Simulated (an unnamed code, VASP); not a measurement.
# Cross-check of Ge71P (amorphous Ge) between VASP and the unnamed code

Wanted: the spread between two codes on one cell, functional and k mesh. Of the first pair: The structure shown is the start of the unnamed-code relaxation below; VASP solves that cell, so the two are compared at the walk's first step.

Calculated with the unnamed code; plane waves, with VASP 6.6.1 beside it; PBE.

### Step 1. The starting structure

The cell holds 72 atoms: 71 Ge and 1 P. Its edges and angles: a = 11.980 Å, b = 11.980 Å, c = 11.980 Å, α = 90.0°, β = 90.0°, γ = 90.0°. It derives from Ge (amorphous Ge). As first built, before any earlier steps moved the atoms or strained the cell (in the runner's words): 72 atoms (72 Ge) placed at random at 5.05 g/cm^3, melted at 3500 K for 10 ps at fixed volume with the Tersoff potential (Tersoff, Phys. Rev. B 39, 5566 (1989)). Quenched from 3500 K to 300 K at 20 K/ps and fixed volume, annealed at 800 K for 20 ps, held 5 ps, then minimised at fixed cell. Nearest the centre at fractional (0.224, 0.708, 0.451): P72 at 0.00 Å, Ge16 at 2.49 Å, Ge2 at 2.50 Å, Ge6 at 2.54 Å, Ge70 at 2.54 Å, Ge61 at 3.55 Å, Ge53 at 3.63 Å, Ge25 at 3.63 Å.

### Step 2. The unnamed code: relaxation, PBE

The unnamed code runs on its default PAW (the set named soft_2) files.

The two programs are compared at the cell with which this relaxation starts, whose forces are those of its first step.

Input file input.yaml:

```yaml
crystal:
  lattice:
    - [11.9803, 0.0, 0.0]
    - [0.0, 11.9803, 0.0]
    - [0.0, 0.0, 11.9803]
  atoms:
    - { symbol: Ge, position: [0.26192, 0.99282, 0.76495] }
    - { symbol: Ge, position: [0.37674, 0.57999, 0.3903], spin: 0.6 }
    - { symbol: Ge, position: [0.77582, 0.82576, 0.78435] }
    - { symbol: Ge, position: [0.37477, 0.32804, 0.85695] }
    - { symbol: Ge, position: [0.13398, 0.06089, 0.5089] }
    - { symbol: Ge, position: [0.21284, 0.61799, 0.64254], spin: 0.6 }
    - { symbol: Ge, position: [0.95574, 0.91474, 0.17532] }
    - { symbol: Ge, position: [0.06494, 0.42267, 0.54395] }
    - { symbol: Ge, position: [0.93858, 0.5592, 0.94666] }
    - { symbol: Ge, position: [0.00223, 0.98534, 0.95595] }
    - { symbol: Ge, position: [0.56308, 0.21322, 0.28791] }
    - { symbol: Ge, position: [0.62576, 0.96591, 0.72835] }
    - { symbol: Ge, position: [0.11105, 0.8547, 0.82892] }
    - { symbol: Ge, position: [0.67261, 0.07649, 0.5554] }
    - { symbol: Ge, position: [0.55168, 0.81444, 0.38896] }
    - { symbol: Ge, position: [0.24243, 0.91295, 0.42408], spin: 0.6 }
    - { symbol: Ge, position: [0.49782, 0.14906, 0.47467] }
    - { symbol: Ge, position: [0.23409, 0.68192, 0.03677] }
    - { symbol: Ge, position: [0.73943, 0.38139, 0.59662] }
    - { symbol: Ge, position: [0.41825, 0.40203, 0.04814] }
    - { symbol: Ge, position: [0.07088, 0.10067, 0.13898] }
    - { symbol: Ge, position: [0.24325, 0.31106, 0.30794] }
    - { symbol: Ge, position: [0.6489, 0.95702, 0.04783] }
    - { symbol: Ge, position: [0.67292, 0.61297, 0.01208] }
    - { symbol: Ge, position: [0.26885, 0.90173, 0.223] }
    - { symbol: Ge, position: [0.87766, 0.27985, 0.77929] }
    - { symbol: Ge, position: [0.37439, 0.71607, 0.73886] }
    - { symbol: Ge, position: [0.69486, 0.63388, 0.80368] }
    - { symbol: Ge, position: [0.66875, 0.39417, 0.2537] }
    - { symbol: Ge, position: [0.56007, 0.62773, 0.4829] }
    - { symbol: Ge, position: [0.68936, 0.06223, 0.21993] }
    - { symbol: Ge, position: [0.54224, 0.37744, 0.70979] }
    - { symbol: Ge, position: [0.53004, 0.59043, 0.6874] }
    - { symbol: Ge, position: [0.15877, 0.46931, 0.2062] }
    - { symbol: Ge, position: [0.87387, 0.36097, 0.24166] }
    - { symbol: Ge, position: [0.82415, 0.86726, 0.98605] }
    - { symbol: Ge, position: [0.89495, 0.86081, 0.37758] }
    - { symbol: Ge, position: [0.94302, 0.30056, 0.42683] }
    - { symbol: Ge, position: [0.72648, 0.51645, 0.42153] }
    - { symbol: Ge, position: [0.85282, 0.17661, 0.58083] }
    - { symbol: Ge, position: [0.34974, 0.56129, 0.16846] }
    - { symbol: Ge, position: [0.62096, 0.41555, 0.04954] }
    - { symbol: Ge, position: [0.43459, 0.76884, 0.22107] }
    - { symbol: Ge, position: [0.38672, 0.27892, 0.59552] }
    - { symbol: Ge, position: [0.0806, 0.32455, 0.72927] }
    - { symbol: P, position: [0.22366, 0.70776, 0.45086], spin: 0.6 }
    - { symbol: Ge, position: [0.9656, 0.21262, 0.97753] }
    - { symbol: Ge, position: [0.71191, 0.94579, 0.39095] }
    - { symbol: Ge, position: [0.21683, 0.17377, 0.67066] }
    - { symbol: Ge, position: [0.10922, 0.7785, 0.16805] }
    - { symbol: Ge, position: [0.85487, 0.50677, 0.74827] }
    - { symbol: Ge, position: [0.65217, 0.28036, 0.87629] }
    - { symbol: Ge, position: [0.96181, 0.82195, 0.68322] }
    - { symbol: Ge, position: [0.9813, 0.61685, 0.60753] }
    - { symbol: Ge, position: [0.95067, 0.97717, 0.54485] }
    - { symbol: Ge, position: [0.22274, 0.46562, 0.79598] }
    - { symbol: Ge, position: [0.42927, 0.95088, 0.47858] }
    - { symbol: Ge, position: [0.85416, 0.17485, 0.15482] }
    - { symbol: Ge, position: [0.11903, 0.63477, 0.87393] }
    - { symbol: Ge, position: [0.89721, 0.64845, 0.40855] }
    - { symbol: Ge, position: [0.09175, 0.17711, 0.34469] }
    - { symbol: Ge, position: [0.27087, 0.41722, 0.48391] }
    - { symbol: Ge, position: [0.00187, 0.40348, 0.07332] }
    - { symbol: Ge, position: [0.56871, 0.07988, 0.89628] }
    - { symbol: Ge, position: [0.28264, 0.0754, 0.10954] }
    - { symbol: Ge, position: [0.85117, 0.68398, 0.0938] }
    - { symbol: Ge, position: [0.54461, 0.77307, 0.04716] }
    - { symbol: Ge, position: [0.43153, 0.90372, 0.67415] }
    - { symbol: Ge, position: [0.38898, 0.24182, 0.17924] }
    - { symbol: Ge, position: [0.37595, 0.79362, 0.93595] }
    - { symbol: Ge, position: [0.08022, 0.63213, 0.3145], spin: 0.6 }
    - { symbol: Ge, position: [0.36999, 0.00927, 0.9344] }
magnetization:
  spin_polarized: true
kpoints:
  mp_grid: { grid: [1, 1, 1] }
hamiltonian:
  xc: pbe
scf:
  occupations: { method: fermi_dirac, width: 0.025 }
  lower_state_search: "off"
output:
  forces: true
  eigenvalues: true
relax:
  f_tol: 0.05
  max_steps: 90
```

On the command line:

```console
$ dft run input.yaml --threads 4 --pin off --max-ram 15872MiB --backend cpu --events-out ev --progress --plain --runs-dir out
```

Numbers of over 12 decimals in the logs are rounded to 6 here.

Output:

```text
Engine: dft, aarch64-unknown-linux-gnu
Pseudopotentials: kind: paw
Pseudopotential: Ge, paw, valence charge 14, recommended cutoff 420 eV (normal), Ge.paw
Pseudopotential: P, paw, valence charge 5, recommended cutoff 420 eV (normal), P.paw
Functional definition: PBE
  parameter kappa = 0.804
  parameter beta = 0.066725
  exchange = pbe_x(kappa = kappa, mu = beta*pi^2/3)
  correlation = pbe_c(beta = beta)
Crystal: 72 atoms, lattice volume = 1719.504 Å³
Basis set: ecut = 420 eV, 33401 PW (Γ), exchange–correlation on 162×162×162 points (8 copies of the dense FFT grid, shifted against one another)
Bands: 602, of which v1, the nominal top of the filled ones, is band 500 counted from 1 (499 counted from 0)
Symmetry: 1 space group operations
Space group: P1 (ITA 1), of the structure as read, at distance tolerance 1.2e-4 Å
Magnetic group: BNS 1.1 (UNI 1), of the structure as read, at distance tolerance 1.2e-4 Å
k-points: 1
Non-local potential: Ge, projectors of the file, l = 0: 2, l = 1: 2, l = 2: 3, l = 3: 1
Non-local potential: P, projectors of the file, l = 0: 2, l = 1: 2, l = 2: 2
PAW form: soft (Blöchl's): semilocal exchange-correlation on the pseudo side does not see the compensation charge
PAW one-centre angular grid: Ge, 590 points (default); XC on 64 Gauss nodes
PAW one-centre angular grid: P, 110 points (default); XC on 64 Gauss nodes
Initial density: superposition of atomic densities (chi_scale 0.1, normalization cell)
Starting moments: Σ|m| = 3 μB on 5 of 72 sites
Initial wavefunctions: pseudopotential atomic-orbital guess
Functional: x = pbe(κ = 0.804, μ = 0.219515), c = pbe(β = 0.066725)
iter 1 solved again at ethr=1.52e-3 eV; its pass at ethr=3.10e-3 eV (dr2=1.52e1 eV) is discarded
SCF iter   1: F=—  HF=-305686.178038 eV  |F-HF|=—  |Δ(HF+E_count)|=         —  Δρ=1.96e-2 (↑1.92e-2 ↓1.96e-2)  dr2=1.52e1  dr2_m=2.85e0  M=0.136 μB ∫|m|=0.424 μB  β_m=0.30  ethr=1.52e-3  ⟨swp⟩=2.0  Hψ=5816  notcnv=0
preconditioner: auto → Kerker (q_TF=auto, 2.492 Å⁻¹)  [metal: Δε(μ)=0.014 eV  Ē_g=21.889 eV  σ=0.025 eV  W_gap=0.14  n_scr=460 (ndim 8)  ℏωp=28.3 eV  f_vac=0.041  D(μ)=19.70/eV (n_scr^D=80)]
spin=Collinear: Kerker preconditioning applied to the charge; magnetization (m = ρ↑ − ρ↓) channel mixes plain (no charge-response kernel on spin).
SCF iter   2: F=—  HF=-305685.741948 eV  |F-HF|=—  |Δ(HF+E_count)|=   4.36e-1  Δρ=1.48e-2 (↑1.44e-2 ↓1.48e-2)  dr2=1.03e1  dr2_m=1.42e0  M=0.114 μB ∫|m|=0.336 μB  β_m=0.30  ethr=1.52e-3  ⟨swp⟩=1.5  Hψ=1205  notcnv=0
SCF iter   3: F=—  HF=-305684.282068 eV  |F-HF|=—  |Δ(HF+E_count)|=    1.46e0  Δρ=7.20e-3 (↑7.03e-3 ↓7.20e-3)  dr2=9.33e-1  dr2_m=7.07e-1  M=0.099 μB ∫|m|=0.271 μB  β_m=0.30  ethr=1.04e-3  ⟨swp⟩=7.0  Hψ=1603  notcnv=0  defer=1
SCF iter   4: F=—  HF=-305684.289706 eV  |F-HF|=—  |Δ(HF+E_count)|=   7.64e-3  Δρ=5.13e-3 (↑5.13e-3 ↓5.01e-3)  dr2=5.61e-1  dr2_m=3.49e-1  M=0.084 μB ∫|m|=0.219 μB  β_m=0.30  ethr=9.34e-5  ⟨swp⟩=2.0  Hψ=2400  notcnv=0  defer=182
SCF iter   5: F=—  HF=-305684.377193 eV  |F-HF|=—  |Δ(HF+E_count)|=   8.75e-2  Δρ=3.51e-3 (↑3.51e-3 ↓3.35e-3)  dr2=1.37e-1  dr2_m=1.73e-1  M=0.073 μB ∫|m|=0.179 μB  β_m=0.30  ethr=5.61e-5  ⟨swp⟩=2.5  Hψ=2039  notcnv=0  defer=182
SCF iter   6: F=—  HF=-305684.389980 eV  |F-HF|=—  |Δ(HF+E_count)|=   1.28e-2  Δρ=2.49e-3 (↑2.34e-3 ↓2.49e-3)  dr2=4.93e-2  dr2_m=8.64e-2  M=0.063 μB ∫|m|=0.147 μB  β_m=0.30  ethr=1.37e-5  ⟨swp⟩=2.0  Hψ=2044  notcnv=0  defer=182
SCF iter   7: F=—  HF=-305684.426462 eV  |F-HF|=—  |Δ(HF+E_count)|=   3.65e-2  Δρ=1.79e-3 (↑1.63e-3 ↓1.79e-3)  dr2=1.79e-2  dr2_m=4.30e-2  M=0.056 μB ∫|m|=0.123 μB  β_m=0.30  ethr=4.93e-6  ⟨swp⟩=2.0  Hψ=2135  notcnv=0  defer=182
Mixer restart at iter 7: flushing history
spin-set hold released at iteration 7 (site moments contracting): the magnetisation degrees of freedom join the quasi-Newton model from the next iteration; the mixer history was flushed
SCF iter   8: F=—  HF=-305684.427645 eV  |F-HF|=—  |Δ(HF+E_count)|=   1.18e-3  Δρ=1.24e-3 (↑1.17e-3 ↓1.24e-3)  dr2=1.36e-2  dr2_m=2.15e-2  M=0.049 μB ∫|m|=0.103 μB  β_m=0.61  ethr=1.79e-6  ⟨swp⟩=3.0  Hψ=2113  notcnv=0  defer=182
SCF iter   9: F=—  HF=-305684.436406 eV  |F-HF|=—  |Δ(HF+E_count)|=   8.76e-3  Δρ=1.83e-4 (↑1.64e-4 ↓1.83e-4)  dr2=5.71e-3  dr2_m=1.88e-4  M=0.031 μB ∫|m|=0.051 μB  β_m=0.60  ethr=1.36e-6  ⟨swp⟩=2.0  Hψ=1667  notcnv=0  defer=182
SCF iter  10: F=—  HF=-305684.437593 eV  |F-HF|=—  |Δ(HF+E_count)|=   1.19e-3  Δρ=9.39e-5 (↑9.29e-5 ↓9.39e-5)  dr2=3.57e-3  dr2_m=2.00e-5  M=0.024 μB ∫|m|=0.035 μB  β_m=0.80  ethr=5.72e-7  ⟨swp⟩=2.0  Hψ=2021  notcnv=0  defer=182
SCF iter  11: F=—  HF=-305684.439328 eV  |F-HF|=—  |Δ(HF+E_count)|=   1.73e-3  Δρ=3.71e-5 (↑3.71e-5 ↓3.70e-5)  dr2=2.55e-4  dr2_m=7.30e-6  M=0.004 μB ∫|m|=0.012 μB  β_m=0.90  ethr=3.57e-7  ⟨swp⟩=2.0  Hψ=1314  notcnv=0  defer=182
[...]
--- Relaxed structure (4 steps of the walk, 4 accepted, 0 SCFs on fresh bases) ---
  F+E_penalty+E_count = -305684.60047650 eV   max|allowed force component| = 3.737e-2 eV/Å
  atoms:
    - { symbol: Ge, position: [0.261753, 0.992753, 0.764752] }
    - { symbol: Ge, position: [0.374328, 0.577811, 0.393495] }
    - { symbol: Ge, position: [0.775461973807, 0.827456, 0.788818] }
    - { symbol: Ge, position: [0.370292, 0.331876, 0.859017] }
    - { symbol: Ge, position: [0.135392, 0.053841, 0.505004] }
    - { symbol: Ge, position: [0.205334, 0.625473, 0.640412] }
    - { symbol: Ge, position: [0.953911, 0.913233, 0.174690] }
    - { symbol: Ge, position: [0.061702, 0.425027, 0.539801] }
    - { symbol: Ge, position: [0.938593, 0.562147, 0.949932] }
    - { symbol: Ge, position: [-0.00291257, 0.988645, 0.949177] }
    - { symbol: Ge, position: [0.561877, 0.212573, 0.287652] }
    - { symbol: Ge, position: [0.624953, 0.967758, 0.731343] }
    - { symbol: Ge, position: [0.110645, 0.855850, 0.830944] }
    - { symbol: Ge, position: [0.672042, 0.076569, 0.556613] }
    - { symbol: Ge, position: [0.551954, 0.814301, 0.386574] }
    - { symbol: Ge, position: [0.245465, 0.904159, 0.418855] }
    - { symbol: Ge, position: [0.496528, 0.147665, 0.474059] }
    - { symbol: Ge, position: [0.234694, 0.680041, 0.036269] }
    - { symbol: Ge, position: [0.739005, 0.382016, 0.600147] }
    - { symbol: Ge, position: [0.419507, 0.404316, 0.048572] }
    - { symbol: Ge, position: [0.068289, 0.098318, 0.135355] }
    - { symbol: Ge, position: [0.243445, 0.308701, 0.308681] }
    - { symbol: Ge, position: [0.648772, 0.957384, 0.048740] }
    - { symbol: Ge, position: [0.673259, 0.611527, 0.012863] }
[...]
- { symbol: P, position: [0.227728, 0.703960, 0.446676] }
[...]
- { symbol: Ge, position: [0.280830, 0.076209, 0.108211] }
    - { symbol: Ge, position: [0.849874, 0.681882, 0.100204] }
    - { symbol: Ge, position: [0.545439, 0.772830, 0.042531] }
    - { symbol: Ge, position: [0.431919, 0.904573, 0.675036] }
    - { symbol: Ge, position: [0.388344, 0.242375, 0.177763] }
    - { symbol: Ge, position: [0.374442, 0.794816, 0.934681] }
    - { symbol: Ge, position: [0.085080, 0.636091, 0.316279] }
    - { symbol: Ge, position: [0.370357, 0.011317, 0.933968] }
```

Wall time 6.5 min (4 threads of Arm Neoverse V1, shared host); peak memory 4.8 GiB.

In the SCF lines HF is the Harris–Foulkes energy and dr2 the Hartree energy of the density residual, in eV; the loop may stop once dr2 is under the threshold and the program's other checks hold. Hψ counts applications of the Hamiltonian.

### Step 3. VASP: single point, PBE, start cell, pair 1

The same cell, functional, mesh and smearing now go to VASP, with its own data sets.

Lines of VASP's logs that name or quote its potential files are left out.

Input file INCAR:

```
SYSTEM = Ge71P
PREC = Accurate
ENCUT = 410
EDIFF = 1E-06
NELM = 200
ISMEAR = -1
SIGMA = 0.025
LREAL = Auto
ALGO = Normal
GGA = PE
NBANDS = 584
ISPIN = 2
MAGMOM = -0 -0 -0 0 0 0 -0 0 0 -0 0 0 -0 -0 0 -0 0 0 0 0 -0 0 -0 0 -0 -0 -0 0 -0 -0 -0 0 -0 0 -0 0 -0 0 -0 0 0 -0 -0 -0 -0 0 -0 0 0 0 -0 0 -0 -0 0 0 0 -0 0 0 -0 0 -0 -0 -0 -0 -0 -0 0 -0 -0 0
LORBIT = 11
LWAVE = .FALSE.
LCHARG = .FALSE.
ISIF = 2
LASPH = .TRUE.
GGA_COMPAT = .FALSE.
NCORE = 2
```

Input file POSCAR:

```
Ge71P
1.0
   11.9803000000      0.0000000000      0.0000000000
    0.0000000000     11.9803000000      0.0000000000
    0.0000000000      0.0000000000     11.9803000000
Ge P
71 1
Direct
    0.2619216547      0.9928215487      0.7649474554
    0.3767434872      0.5799938232      0.3902990743
    0.7758236438      0.8257639625      0.7843459680
    0.3747735866      0.3280385299      0.8569484904
    0.1339782810      0.0608916304      0.5089021143
    0.2128410808      0.6179895328      0.6425381668
    0.9557440131      0.9147433704      0.1753211522
    0.0649399431      0.4226688814      0.5439513201
    0.9385825063      0.5592013556      0.9466624375
    0.0022286587      0.9853426041      0.9559526890
    0.5630827275      0.2132166974      0.2879059790
    0.6257606237      0.9659107034      0.7283540479
    0.1110489721      0.8547031377      0.8289191423
    0.6726125389      0.0764922414      0.5554034540
    0.5516806758      0.8144370341      0.3889635485
    0.2424313248      0.9129487575      0.4240795306
    0.4978172500      0.1490613758      0.4746709181
    0.2340926354      0.6819194845      0.0367686953
    0.7394305652      0.3813927865      0.5966211197
    0.4182532992      0.4020266604      0.0481373588
    0.0708830330      0.1006736058      0.1389781558
    0.2432493343      0.3110606579      0.3079388663
    0.6488986085      0.9570211097      0.0478285185
    0.6729213793      0.6129729639      0.0120781616
    0.2688496949      0.9017303406      0.2229994241
    0.8776574877      0.2798510889      0.7792876639
    0.3743896230      0.7160672103      0.7388629667
    0.6948573909      0.6338822901      0.8036777042
    0.6687478611      0.3941720992      0.2536998239
    0.5600694473      0.6277305243      0.4829010960
    0.6893566939      0.0622271562      0.2199277147
    0.5422401776      0.3774362912      0.7097902390
    0.5300368104      0.5904276187      0.6874034874
    0.1587689791      0.4693121207      0.2061968398
    0.8738679332      0.3609675885      0.2416633974
    0.8241529845      0.8672570804      0.9860521022
    0.8949525471      0.8608131683      0.3775781909
    0.9430231296      0.3005600861      0.4268340526
    0.7264759647      0.5164478352      0.4215336845
    0.8528167074      0.1766065958      0.5808285268
    0.3497408245      0.5612881147      0.1684598883
    0.6209610778      0.4155488594      0.0495396609
    0.4345884494      0.7688371744      0.2210712586
    0.3867181957      0.2789162208      0.5955193109
    0.0805989833      0.3245494687      0.7292722219
    0.9656018631      0.2126240578      0.9775297781
    0.7119103862      0.9457859987      0.3909501432
    0.2168309642      0.1737686035      0.6706593324
    0.1092209711      0.7785030425      0.1680508835
    0.8548700784      0.5067736200      0.7482700767
    0.6521706468      0.2803602581      0.8762885737
    0.9618123085      0.8219493669      0.6832216222
    0.9813026385      0.6168459888      0.6075306962
    0.9506690150      0.9771708555      0.5448528000
    0.2227406659      0.4656227306      0.7959817367
    0.4292713872      0.9508776909      0.4785773311
    0.8541605803      0.1748537182      0.1548208309
    0.1190287388      0.6347670759      0.8739263624
    0.8972062469      0.6484478686      0.4085540429
    0.0917506239      0.1771074180      0.3446908675
    0.2708696777      0.4172182667      0.4839110874
    0.0018697362      0.4034790448      0.0733203676
    0.5687086300      0.0798811382      0.8962797259
    0.2826389990      0.0753987797      0.1095381585
    0.8511723413      0.6839812025      0.0938039949
    0.5446107360      0.7730691218      0.0471607556
    0.4315334341      0.9037169353      0.6741483936
    0.3889802426      0.2418219911      0.1792359123
    0.3759505188      0.7936195254      0.9359531898
    0.0802233667      0.6321294125      0.3144996369
    0.3699907348      0.0092735574      0.9344006411
    0.2236588399      0.7077619091      0.4508568233
```

Input file KPOINTS:

```
Automatic mesh
0
Gamma
1 1 1
0 0 0
```

Potentials, in the order of the species: Ge_d and P (PBE family, release 64).

On the command line:

```console
$ mpirun -np 8 vasp_gam
```

Output:

```text
[banner, memory and clock lines left out]
running    8 mpi-ranks, on    1 nodes
[...]
LDA part: xc-table for (Slater+PW92), standard interpolation
 POSCAR, INCAR and KPOINTS ok, starting setup
[...]
entering main loop
       N       E                     dE             d eps       ncg     rms          rms(c)
DAV:   1     0.188612835367E+05    0.18861E+05   -0.35819E+05  2384   0.476E+03
DAV:   2     0.435078243827E+04   -0.14511E+05   -0.13992E+05  2336   0.107E+03
DAV:   3     0.546658868769E+03   -0.38041E+04   -0.36543E+04  2336   0.298E+02
DAV:   4    -0.231646941768E+03   -0.77831E+03   -0.71656E+03  2640   0.127E+02
[...]
DAV:  16    -0.311057003819E+03   -0.39668E-04   -0.33042E-04  3520   0.746E-02    0.570E-03
DAV:  17    -0.311057017269E+03   -0.13450E-04   -0.11536E-04  2568   0.350E-02    0.485E-03
DAV:  18    -0.311057017112E+03    0.15690E-06   -0.67908E-06  2152   0.287E-02
   1 F= -.31105702E+03 E0= -.31103952E+03  d E =-.349986E-01  mag=     0.0003
```

Hardware: 8 MPI ranks of Intel Xeon 6975P-C (Granite Rapids), shared host.

Parts of OUTCAR (step 3):

```text
  FREE ENERGIE OF THE ION-ELECTRON SYSTEM (eV)
  ---------------------------------------------------
  free  energy   TOTEN  =      -311.0570171120 eV

  energy  without entropy=     -311.0220185419  energy(sigma->0) =     -311.03951783

 magnetization (x)
# of ion       s       p       d       tot
------------------------------------------
    1        0.000  -0.000   0.000  -0.000
    2       -0.000   0.000   0.000   0.000
    3        0.000   0.000   0.000   0.000
    4        0.000   0.000   0.000   0.000
    5       -0.000   0.000  -0.000  -0.000
    6       -0.000   0.000   0.000   0.000
    7        0.000   0.000   0.000   0.000
    8        0.000   0.000  -0.000   0.000
    9        0.000   0.000   0.000   0.000
   10        0.000   0.000   0.000   0.000
   11        0.000   0.000   0.000   0.000
   12       -0.000   0.000   0.000   0.000
   13        0.000   0.000  -0.000   0.000
[...]
--------------------------------------------------
tot          0.000   0.000   0.000   0.000
```

The run ends at a pressure of 0.17 GPa, with forces up to 0.54 eV/Å.

### Step 4. Comparison

Known differences besides the potentials themselves: the cutoff is 420 eV in the unnamed code and 410 eV in VASP (PREC = Accurate, projectors in real space). Total energies have different zeros and are not compared.

Forces on 9 of the 72 atoms, those with the largest forces and the largest differences (eV/Å; atoms numbered as in POSCAR):

| atom | unnamed code x, y, z | VASP x, y, z |
| --- | --- | --- |
| Ge2 | -0.491, 0.180, 0.113 | -0.496, 0.184, 0.114 |
| Ge6 | -0.246, 0.198, -0.151 | -0.245, 0.200, -0.149 |
| Ge16 | 0.014, -0.465, -0.150 | 0.020, -0.464, -0.149 |
| Ge55 | 0.082, -0.256, -0.045 | 0.086, -0.258, -0.046 |
| Ge56 | 0.070, -0.092, 0.117 | 0.067, -0.100, 0.121 |
| Ge59 | 0.018, 0.181, 0.131 | 0.022, 0.187, 0.127 |
| Ge70 | 0.289, 0.169, 0.141 | 0.289, 0.169, 0.142 |
| Ge71 | 0.013, 0.023, -0.006 | 0.006, 0.023, -0.008 |
| P72 | 0.203, -0.229, -0.244 | 0.205, -0.228, -0.246 |

The forces differ by 2.5 meV/Å r.m.s., which is 2.9 % of the r.m.s. force of 0.086 eV/Å (both taken over all components). Moments aren't recorded for both runs of this pair, so they may hold unlike magnetic states.

### Step 5. The unnamed code: relaxation, PBE

This run makes the geometry at which the two programs are then compared.

The structure compared here is the end of the unnamed-code relaxation.

This is the run of step 2 again, met here at its other cell.

(Continued in part 2 of 2.)

[Lines on the potential files, build, host, timing and source positions are cut from VASP's logs without a mark.]

[Logs are printed without paths, hosts, clocks, repeated set-up lines and the standing remarks that a program may print on its own settings, such as how far it seeks lower states.]

[Hosts, paths, dates, database ids (printed as entryN), source tags and the programs' standing remarks are cut or masked in the printed files.]

[VASP runs that did not converge can be left out without a line of their own.]
